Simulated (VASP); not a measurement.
# BePd (Pm-3m) in VASP: single point with r2SCAN

Aim: the single point of BePd with r2SCAN.

All numbers are computed with VASP 6.6.1; they aren't measurements. Logs are shortened: lines on timing, memory, paths and dates and some standing lists are left out, and cuts for length are marked.

### 1 The cell of the first run

The structure is cubic, space group Pm-3m (No. 221). Conventional cell: a = 2.811 Å, b = 2.811 Å, c = 2.811 Å, α = 90.00°, β = 90.00°, γ = 90.00°. Within 3.2 Å of Be (site symmetry m-3m) lie 8 Pd at 2.43 Å and 6 Be at 2.81 Å. Within 3.2 Å of Pd (site symmetry m-3m) lie 8 Be at 2.43 Å and 6 Pd at 2.81 Å.

### 2 Single point, r2SCAN

POSCAR reads:

```
BePd
1.0
    2.8107690000      0.0000000000      0.0000000000
    0.0000000000      2.8107690000      0.0000000000
    0.0000000000      0.0000000000      2.8107690000
Be Pd
1 1
Direct
    0.0000000000      0.0000000000      0.0000000000
    0.5000000000      0.5000000000      0.5000000000
```

INCAR.step1 reads:

```
PREC = Accurate ; ENCUT = 660
ISMEAR = -1 ; SIGMA = 0.0137
LREAL = F ; LASPH = T
NELM = 120 ; NBANDS = 13
GGA = PE ; ALGO = Normal
EDIFF = 1E-5 ; LWAVE = T
LCHARG = F ; GGA_COMPAT = F
```

INCAR.step2 reads:

```
PREC = Accurate ; ENCUT = 660
EDIFF = 1E-6 ; ISMEAR = -1
SIGMA = 0.0137 ; LREAL = F
LASPH = T ; NELM = 120
ALGO = Normal ; ISIF = 2
LWAVE = F ; LCHARG = F
METAGGA = R2SCAN ; LMIXTAU = T
NBANDS = 13 ; ISTART = 1
GGA_COMPAT = F
```

KPOINTS reads:

```
Automatic mesh
0
Gamma
  12 12 12
```

Potentials or basis: VASP PAW PBE potentials, release 64 (Be, Pd).

Launch:

```console
> cat potpaw_PBE.64/Be/POTCAR potpaw_PBE.64/Pd/POTCAR > POTCAR
> cp INCAR.step1 INCAR
> mpirun -np 1 vasp_std > vasp.out
> cp INCAR.step2 INCAR
> mpirun -np 1 vasp_std > vasp.out
```

OUTCAR:

```text
PREC = Accurate
   ENCUT = 660
   EDIFF = 1E-6
   ISMEAR = -1
   LREAL = F
   LASPH = T
   NELM = 120
   ISIF = 2
   METAGGA = R2SCAN
   ISTART = 1

 ion  position               nearest neighbor table
   1  0.000  0.000  0.000-   2 2.43   2 2.43   2 2.43   2 2.43   2 2.43   2 2.43   2 2.43   2 2.43

   2  0.500  0.500  0.500-   1 2.43   1 2.43   1 2.43   1 2.43   1 2.43   1 2.43   1 2.43   1 2.43

  LATTYP: Found a simple cubic cell.
 ALAT       =     2.8107690000

  Lattice vectors:

 A1 = (   2.8107690000,   0.0000000000,   0.0000000000)
 A2 = (   0.0000000000,   2.8107690000,   0.0000000000)
 A3 = (   0.0000000000,   0.0000000000,   2.8107690000)

Analysis of symmetry for initial positions (statically):
=====================================================================
 Subroutine PRICEL returns:
 Original cell was already a primitive cell.

 Routine SETGRP: Setting up the symmetry group for a
 simple cubic supercell.

 Subroutine GETGRP returns: Found 48 space group operations
 (whereof 48 operations were pure point group operations)
 out of a pool of 48 trial point group operations.

The static configuration has the point symmetry O_h .

Analysis of symmetry for dynamics (positions and initial velocities):
=====================================================================
 Subroutine PRICEL returns:
 Original cell was already a primitive cell.

 Routine SETGRP: Setting up the symmetry group for a
 simple cubic supercell.

 Subroutine GETGRP returns: Found 48 space group operations
 (whereof 48 operations were pure point group operations)
 out of a pool of 48 trial point group operations.

The dynamic configuration has the point symmetry O_h .

 Subroutine INISYM returns: Found 48 space group operations
 (whereof 48 operations are pure point group operations),
 and found     1 'primitive' translations

----------------------------------------------------------------------------------------

                                     Primitive cell

  volume of cell :      22.2063

  direct lattice vectors                    reciprocal lattice vectors
     2.810769000  0.000000000  0.000000000     0.355774523  0.000000000  0.000000000
     0.000000000  2.810769000  0.000000000     0.000000000  0.355774523  0.000000000
     0.000000000  0.000000000  2.810769000     0.000000000  0.000000000  0.355774523

  length of vectors
[... 90 lines left out ...]
   POTIM  = 0.5000    time-step for ionic-motion
   TEBEG  =    0.0;   TEEND  =   0.0 temperature during run
   PSTRESS=    0.0 pullay stress
   NELECT =      12.0000    total number of electrons
   NUPDOWN=      -1.0000    fix difference up-down
   EMIN   =  10.00;   EMAX   =-10.00  energy-range for DOS
   EFERMI =   0.00;   METHOD = LEGACY
   ISMEAR =    -1;   SIGMA  =   0.01  broadening in eV -4-tet -1-fermi 0-gaus
   EFERMI_NEDOS =   21; number of points for ismear=-14 and -15
   IALGO  =     38    algorithm
   IMIX   =      4    mixing-type and parameters
     AMIX     =   0.40;   BMIX     =  1.00
     AMIX_MAG =   1.60;   BMIX_MAG =  1.00
  volume/ion in A,a.u.               =      11.10        74.93
  Fermi-wavevector in a.u.,A,eV,Ry     =   1.333450  2.519855 24.192371  1.778089
  Thomas-Fermi vector in A             =   2.462307
   LORBIT       =      0    0 simple, 1 ext, 2 COOP (PROOUT), +10 PAW based schemes
   METAGGA = R2SCAN    functional components
   LHFCALC =     F    Hartree Fock is set to
   AEXX    =    0.0000 exact exchange contribution
   IVDW    =     0    specifies the selected vdW correction
   LEPSILON=     F    determine dielectric tensor
   LRPA    =     F    only Hartree local field effects (RPA)
 non-spin polarized calculation
  energy-cutoff  :      660.00
  volume of cell :       22.21
 maximum number of plane-waves:       876
 NGX is ok and might be reduce to    24
   NGX = 11   NGY = 11   NGZ = 11

 number of electron      12.0000003 magnetization

 Free energy of the ion-electron system (eV)
  ---------------------------------------------------
  ext. energy  EPLUGINS =         0.00000000
  ---------------------------------------------------
  free energy    TOTEN  =       -28.45454625 eV

  energy without entropy =      -28.45374841  energy(sigma->0) =      -28.45414733

 E-fermi :   9.8779     XC(G=0): -13.4671

 val. band max:        9.8685876359   @ k =   0.5000   0.0000   0.0000
 cond. band min:       9.8967538918   @ k =   0.5000   0.5000   0.1667
 fundamental gap:      0.0281662558
 Fermi energy:         9.8779299812

 k-point     1 :       0.0000    0.0000    0.0000
  band No.  band energies     occupation
      1      -0.4042      2.00000
      2       4.0251      2.00000
      3       4.0251      2.00000
      4       7.3998      2.00000
      5       7.3998      2.00000
      6       7.3998      2.00000
      7      15.7524      0.00000
      8      15.7524      0.00000
      9      15.7524      0.00000
     10      24.6552      0.00000
     11      24.6552      0.00000
     12      27.9070      0.00000
     13      30.8747      0.00000
[... 354 lines left out ...]
  band No.  band energies     occupation
      1       2.9468      2.00000
      2       4.2488      2.00000
      3       6.1372      2.00000
      4       6.2596      2.00000
      5       6.5900      2.00000
      6       7.0196      2.00000
      7      10.0700      0.00000
      8      16.1757      0.00000
      9      18.2545      0.00000
     10      19.8731      0.00000
     11      26.2738      0.00000
     12      27.9458      0.00000
     13      29.8970      0.00000

 [... further k-points ...]

------------------------ aborting loop because EDIFF is reached ----------------------------------------

  FORCE on cell =-STRESS in cart. coord.  units (eV):
  Direction    XX          YY          ZZ          XY          YZ          ZX
  --------------------------------------------------------------------------------------
  -------------------------------------------------------------------------------------
  Total        0.1506752      0.1506752      0.1506752     -0.0000000     -0.0000000     -0.0000000
  in kB       10.8711836     10.8711836     10.8711836     -0.0000000     -0.0000000     -0.0000000
  external PRESSURE =      10.8711836 kB  Pullay stress =       0.0000000 kB

 VOLUME and BASIS-vectors are now :
 -----------------------------------------------------------------------------
  energy-cutoff  :      660.00
  volume of cell :       22.21
      direct lattice vectors                 reciprocal lattice vectors
     2.810769000  0.000000000  0.000000000     0.355774523  0.000000000  0.000000000
     0.000000000  2.810769000  0.000000000     0.000000000  0.355774523  0.000000000
     0.000000000  0.000000000  2.810769000     0.000000000  0.000000000  0.355774523

 POSITION                                       TOTAL-FORCE (eV/Angst)
 -----------------------------------------------------------------------------------
      0.00000      0.00000      0.00000         0.000000      0.000000      0.000000
      1.40538      1.40538      1.40538         0.000000      0.000000      0.000000
 -----------------------------------------------------------------------------------
    total drift:                                0.000000     -0.000000     -0.000000

  FREE ENERGIE OF THE ION-ELECTRON SYSTEM (eV)
  ---------------------------------------------------
  free  energy   TOTEN  =       -28.4545462492 eV

  energy  without entropy=      -28.4537484131  energy(sigma->0) =      -28.45414733
```

OUTCAR.step1:

```text
PREC = Accurate
   ENCUT = 660
   ISMEAR = -1
   LREAL = F
   LASPH = T
   NELM = 120
[... 604 lines left out ...]
 -----------------------------------------------------------------------------------
      0.00000      0.00000      0.00000         0.000000      0.000000      0.000000
      1.40538      1.40538      1.40538         0.000000      0.000000      0.000000
 -----------------------------------------------------------------------------------
    total drift:                                0.000000     -0.000000     -0.000000

  FREE ENERGIE OF THE ION-ELECTRON SYSTEM (eV)
  ---------------------------------------------------
  free  energy   TOTEN  =       -10.1352190424 eV

  energy  without entropy=      -10.1344302414  energy(sigma->0) =      -10.13482464
```

Run time: 52 s. Hardware: 1 thread of Intel Xeon 8481C, shared host; peak memory 0.17 GiB.

What came out:

| Quantity | Value |
| --- | --- |
| Free energy | -28.4545 eV |
| Pressure | 1.1 GPa |
| Band gap on the k mesh | zero (bands 6 and 7 overlap by 6.50 eV) |

Caveat: the PAW data sets were made with another functional, which shifts forces and pressure a little.

The gap in the log of VASP goes by the Fermi energy; the results here count the filled bands.